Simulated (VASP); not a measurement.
# BaAlGe (P-6m2) in VASP: further runs

Runs on BaAlGe. Level: PBEsol. Tasks: single point, relaxation of volume and atoms at fixed shape.

All numbers are computed with VASP 6.6.1; they aren't measurements. Logs are shortened: lines on timing, memory, paths and dates and some standing lists are left out, and cuts for length are marked.

## Step 1: The cell of the first run

Symmetry: P-6m2, No. 187, hexagonal system. Conventional cell: a = 4.304 Å, b = 4.304 Å, c = 5.169 Å, α = 90.00°, β = 90.00°, γ = 120.00°. Within 4.7 Å of Ba (site symmetry -6m2) lie 6 Al at 3.59 Å and 6 Ge at 3.59 Å and 6 Ba at 4.30 Å. Within 3.3 Å of Al (site symmetry -6m2) lie 3 Ge at 2.48 Å. Ge (site symmetry -6m2) has 3 Al at 2.48 Å within 3.3 Å.

## Step 2: Single point, PBEsol

Input file INCAR:

```
SYSTEM = BaAlGe
ALGO     = Normal         ! electronic algorithm
EDIFF    = 1E-7           ! SCF threshold, eV
ENCUT    = 520            ! plane-wave cutoff, eV
GGA      = PS             ! functional
ISIF     = 2              ! what is computed and relaxed
ISMEAR   = -1             ! smearing method
LASPH    = .TRUE.         ! aspherical terms in the spheres
LCHARG   = .TRUE.         ! write CHGCAR
LELF     = .TRUE.         ! ELF
LREAL    = .FALSE.        ! projectors in reciprocal space
LVHAR    = .TRUE.       
LWAVE    = .FALSE.        ! write WAVECAR
NBANDS   = 20             ! bands
NELM     = 80             ! most SCF steps
PREC     = Accurate       ! precision mode
SIGMA    = 0.05           ! smearing width, eV
```

Input file KPOINTS:

```
k-points
0
G
  7 7 5
  0 0 0
```

Input file POSCAR:

```
BaAlGe
1.0
    4.3036252044     -0.0000002854      0.0000000000
   -2.1518123550      3.7270488981      0.0000000000
    0.0000000000      0.0000000000      5.1689246976
Ba Al Ge
1 1 1
Direct
    0.0000000000      0.0000000000      0.0000000000
    0.6666666667      0.3333333333      0.5000000000
    0.3333333333      0.6666666667      0.5000000000
```

Potentials or basis: VASP PAW PBE potentials, release 64 (Ba_sv, Al, Ge_d).

The run is started by

```bash
$ cat potpaw_PBE.64/Ba_sv/POTCAR potpaw_PBE.64/Al/POTCAR potpaw_PBE.64/Ge_d/POTCAR > POTCAR
$ mpirun -np 1 vasp_std > vasp.out
```

OUTCAR:

```text
SYSTEM = BaAlGe
   EDIFF = 1E-7
   ENCUT = 520
   GGA = PS
   ISIF = 2
   ISMEAR = -1
   LASPH = .TRUE.
   LREAL = .FALSE.
   NELM = 80
   PREC = Accurate

 ion  position               nearest neighbor table
   1  0.000  0.000  0.000-   2 3.59   3 3.59   2 3.59   3 3.59   2 3.59   2 3.59   3 3.59   3 3.59
                             2 3.59   2 3.59   3 3.59   3 3.59
   2  0.667  0.333  0.500-   3 2.48   3 2.48   3 2.48   1 3.59   1 3.59   1 3.59   1 3.59   1 3.59
                             1 3.59
   3  0.333  0.667  0.500-   2 2.48   2 2.48   2 2.48   1 3.59   1 3.59   1 3.59   1 3.59   1 3.59
                             1 3.59

  LATTYP: Found a hexagonal cell.
 ALAT       =     4.3036252044
 C/A-ratio  =     1.2010629300

  Lattice vectors:

 A1 = (   4.3036252044,  -0.0000002854,   0.0000000000)
 A2 = (  -2.1518123550,   3.7270488981,   0.0000000000)
 A3 = (   0.0000000000,   0.0000000000,   5.1689246976)

Analysis of symmetry for initial positions (statically):
=====================================================================
 Subroutine PRICEL returns:
 Original cell was already a primitive cell.

 Routine SETGRP: Setting up the symmetry group for a
 hexagonal supercell.

 Subroutine GETGRP returns: Found 12 space group operations
 (whereof 12 operations were pure point group operations)
 out of a pool of 24 trial point group operations.

The static configuration has the point symmetry D_3h.

Analysis of symmetry for dynamics (positions and initial velocities):
=====================================================================
 Subroutine PRICEL returns:
 Original cell was already a primitive cell.

 Routine SETGRP: Setting up the symmetry group for a
 hexagonal supercell.

 Subroutine GETGRP returns: Found 12 space group operations
 (whereof 12 operations were pure point group operations)
 out of a pool of 24 trial point group operations.

The dynamic configuration has the point symmetry D_3h.

 Subroutine INISYM returns: Found 12 space group operations
 (whereof 12 operations are pure point group operations),
 and found     1 'primitive' translations

----------------------------------------------------------------------------------------

                                     Primitive cell

  volume of cell :      82.9086

  direct lattice vectors                    reciprocal lattice vectors
     4.303625204 -0.000000285  0.000000000     0.232362251  0.134154387  0.000000000
    -2.151812355  3.727048898  0.000000000     0.000000018  0.268308806  0.000000000
     0.000000000  0.000000000  5.168924698     0.000000000  0.000000000  0.193463836

  length of vectors
     4.303625204  4.303625204  5.168924698     0.268308806  0.268308806  0.193463836

  position of ions in fractional coordinates (direct lattice)
     0.000000000  0.000000000  0.000000000
     0.666666667  0.333333333  0.500000000
     0.333333333  0.666666667  0.500000000

  ion indices of the primitive-cell ions
   primitive index   ion index
                 1           1
                 2           2
                 3           3

----------------------------------------------------------------------------------------

 KPOINTS: k-points

Automatic generation of k-mesh.
 Grid dimensions read from file:
 generate k-points for:    7    7    5

 Generating k-lattice:

  Cartesian coordinates                     Fractional coordinates (reciprocal lattice)
     0.033194607  0.019164912  0.000000000     0.142857143 -0.000000000  0.000000000
     0.000000003  0.038329829  0.000000000     0.000000000  0.142857143  0.000000000
     0.000000000  0.000000000  0.038692767     0.000000000  0.000000000  0.200000000

  Length of vectors
     0.038329829  0.038329829  0.038692767

  Shift w.r.t. Gamma in fractional coordinates (k-lattice)
     0.000000000  0.000000000  0.000000000

 Subroutine IBZKPT returns following result:
 ===========================================

 Found     24 irreducible k-points:

 Following reciprocal coordinates:
            Coordinates               Weight
  0.000000  0.000000  0.000000      1.000000
  0.142857 -0.000000  0.000000      6.000000
  0.285714  0.000000  0.000000      6.000000
  0.428571  0.000000  0.000000      6.000000
  0.142857  0.142857  0.000000      6.000000
  0.285714  0.142857  0.000000     12.000000
[... 16 lines left out ...]
  0.428571  0.142857  0.400000     12.000000
  0.285714  0.285714  0.400000     12.000000
   k-points           NKPTS =     24   k-points in BZ     NKDIM =     24   number of bands    NBANDS=     20
   number of dos      NEDOS =    301   number of ions     NIONS =      3
   total plane-waves  NPLWV =  40960
   dimension x,y,z NGX =    32 NGY =   32 NGZ =   40
   dimension x,y,z NGXF=    64 NGYF=   64 NGZF=   80
   ions per type =               1   1   1
   NGX,Y,Z   is equivalent  to a cutoff of  12.36, 12.36, 12.87 a.u.
   NGXF,Y,Z  is equivalent  to a cutoff of  24.72, 24.72, 25.73 a.u.
 SYSTEM =  BaAlGe
   PREC   = accura    normal or accurate (medium, high low for compatibility)
   ISTART =      0    job   : 0-new  1-cont  2-samecut
   ICHARG =      2    charge: 1-file 2-atom 10-const
   ISPIN  =      1    spin polarized calculation?
   LNONCOLLINEAR =      F non collinear calculations
   LSORBIT =      F    spin-orbit coupling
   LASPH  =      T    aspherical Exc in radial PAW
   ENCUT  =  520.0 eV  38.22 Ry    6.18 a.u.   8.00  8.00  9.61*2*pi/ulx,y,z
   NELM   =     80;   NELMIN=  2; NELMDL= -5     # of ELM steps
   EDIFF  = 0.1E-06   stopping-criterion for ELM
   LREAL  =      F    real-space projection
   EDIFFG = 0.1E-05   stopping-criterion for IOM
   NSW    =      0    number of steps for IOM
   IBRION =     -1    ionic relax: 0-MD 1-quasi-New 2-CG
   NFREE  =      0    steps in history (QN), initial steepest desc. (CG)
   ISIF   =      2    stress and relaxation
   ISYM   =      2    0-nonsym 1-usesym 2-fastsym
   POTIM  = 0.5000    time-step for ionic-motion
   TEBEG  =    0.0;   TEEND  =   0.0 temperature during run
   PSTRESS=    0.0 pullay stress
   NELECT =      27.0000    total number of electrons
   NUPDOWN=      -1.0000    fix difference up-down
   EMIN   =  10.00;   EMAX   =-10.00  energy-range for DOS
   EFERMI =   0.00;   METHOD = LEGACY
   ISMEAR =    -1;   SIGMA  =   0.05  broadening in eV -4-tet -1-fermi 0-gaus
   EFERMI_NEDOS =   21; number of points for ismear=-14 and -15
   IALGO  =     38    algorithm
   IMIX   =      4    mixing-type and parameters
     AMIX     =   0.40;   BMIX     =  1.00
     AMIX_MAG =   1.60;   BMIX_MAG =  1.00
  volume/ion in A,a.u.               =      27.64       186.50
  Fermi-wavevector in a.u.,A,eV,Ry     =   1.126323  2.128441 17.260390  1.268603
  Thomas-Fermi vector in A             =   2.263004
   LORBIT       =      0    0 simple, 1 ext, 2 COOP (PROOUT), +10 PAW based schemes
   GGA     = PS    functional components
   LHFCALC =     F    Hartree Fock is set to
   AEXX    =    0.0000 exact exchange contribution
   IVDW    =     0    specifies the selected vdW correction
   LEPSILON=     F    determine dielectric tensor
   LRPA    =     F    only Hartree local field effects (RPA)
 non-spin polarized calculation
  energy-cutoff  :      520.00
  volume of cell :       82.91
 maximum number of plane-waves:      2240
   NGX = 17   NGY = 17   NGZ = 19

 number of electron      27.0000009 magnetization

 Free energy of the ion-electron system (eV)
  ---------------------------------------------------
  ext. energy  EPLUGINS =         0.00000000
  ---------------------------------------------------
  free energy    TOTEN  =       -12.64109688 eV

  energy without entropy =      -12.62837140  energy(sigma->0) =      -12.63473414

 E-fermi :   4.1218     XC(G=0):  -9.4843

 val. band max:        4.0917962089   @ k =   0.2857   0.0000   0.0000
 cond. band min:       4.1498225063   @ k =   0.2857   0.0000   0.2000
 fundamental gap:      0.0580262974
 Fermi energy:         4.1217633008

 k-point     1 :       0.0000    0.0000    0.0000
  band No.  band energies     occupation
      1     -23.6389      2.00000
      2     -19.9526      2.00000
      3     -19.9526      2.00000
      4     -19.9315      2.00000
      5     -19.9219      2.00000
      6     -19.9219      2.00000
[... 12 lines left out ...]
     19       8.1028      0.00000
     20       8.1284      0.00000

 k-point     2 :       0.1429   -0.0000    0.0000
  band No.  band energies     occupation
      1     -23.6298      2.00000
      2     -19.9527      2.00000
      3     -19.9520      2.00000
      4     -19.9310      2.00000
      5     -19.9222      2.00000
      6     -19.9219      2.00000
[... 12 lines left out ...]
     19       7.7882      0.00000
     20       7.9018      0.00000

 k-point     3 :       0.2857    0.0000    0.0000
  band No.  band energies     occupation
      1     -23.6093      2.00000
      2     -19.9529      2.00000
      3     -19.9506      2.00000
      4     -19.9301      2.00000
      5     -19.9228      2.00000
      6     -19.9221      2.00000
[... 12 lines left out ...]
     19       8.0789      0.00000
     20       9.0771      0.00000

 k-point     4 :       0.4286    0.0000    0.0000
  band No.  band energies     occupation
      1     -23.5927      2.00000
      2     -19.9531      2.00000
      3     -19.9494      2.00000
      4     -19.9293      2.00000
      5     -19.9233      2.00000
      6     -19.9222      2.00000
[... 429 lines left out ...]
 k-point    23 :       0.4286    0.1429    0.4000
  band No.  band energies     occupation
      1     -23.5858      2.00000
      2     -19.9528      2.00000
      3     -19.9496      2.00000
      4     -19.9288      2.00000
      5     -19.9228      2.00000
      6     -19.9222      2.00000
[... 12 lines left out ...]
     19       9.5092      0.00000
     20       9.9155      0.00000

 k-point    24 :       0.2857    0.2857    0.4000
  band No.  band energies     occupation
      1     -23.5838      2.00000
      2     -19.9519      2.00000
      3     -19.9503      2.00000
      4     -19.9288      2.00000
      5     -19.9230      2.00000
      6     -19.9221      2.00000
[... 12 lines left out ...]
     19       8.8915      0.00000
     20       9.5452      0.00000

------------------------ aborting loop because EDIFF is reached ----------------------------------------

  FORCE on cell =-STRESS in cart. coord.  units (eV):
  Direction    XX          YY          ZZ          XY          YZ          ZX
  --------------------------------------------------------------------------------------
  -------------------------------------------------------------------------------------
  Total        0.4048954      0.4048954     -0.3554074      0.0000000      0.0000000     -0.0000000
  in kB        7.8244482      7.8244482     -6.8681116      0.0000000      0.0000000     -0.0000000
  external PRESSURE =       2.9269283 kB  Pullay stress =       0.0000000 kB

 VOLUME and BASIS-vectors are now :
 -----------------------------------------------------------------------------
  energy-cutoff  :      520.00
  volume of cell :       82.91
      direct lattice vectors                 reciprocal lattice vectors
     4.303625204 -0.000000285  0.000000000     0.232362251  0.134154387  0.000000000
    -2.151812355  3.727048898  0.000000000     0.000000018  0.268308806  0.000000000
     0.000000000  0.000000000  5.168924698     0.000000000  0.000000000  0.193463836

 POSITION                                       TOTAL-FORCE (eV/Angst)
 -----------------------------------------------------------------------------------
      0.00000      0.00000      0.00000        -0.000000     -0.000000      0.000000
      2.15181      1.24235      2.58446        -0.000000     -0.000000      0.000000
      0.00000      2.48470      2.58446         0.000000      0.000000      0.000000
 -----------------------------------------------------------------------------------
    total drift:                                0.000003     -0.000001     -0.000000

  FREE ENERGIE OF THE ION-ELECTRON SYSTEM (eV)
  ---------------------------------------------------
  free  energy   TOTEN  =       -12.6410968774 eV

  energy  without entropy=      -12.6283713959  energy(sigma->0) =      -12.63473414
```

Wall time 52 s (1 thread of Intel Xeon 8259CL, shared host); peak memory 0.22 GiB.

What came out:

| Item | Value |
| --- | --- |
| Free energy | -12.6411 eV |
| Pressure | 0.3 GPa |

Levels at points of the mesh, in eV from the Fermi level:
```
           k point  band 10  band 11  band 12  band 13  band 14  band 15  band 16  band 17
(0.00, 0.00, 0.00)    -9.93    -1.40    -1.08    -1.08    -0.55     0.48     2.91     2.91
```

Caveat: the PAW data sets were made with another functional, which shifts forces and pressure a little; spin-orbit coupling is left out, which moves the levels of the heavy elements.

(Part 1 of 2 ends here.)
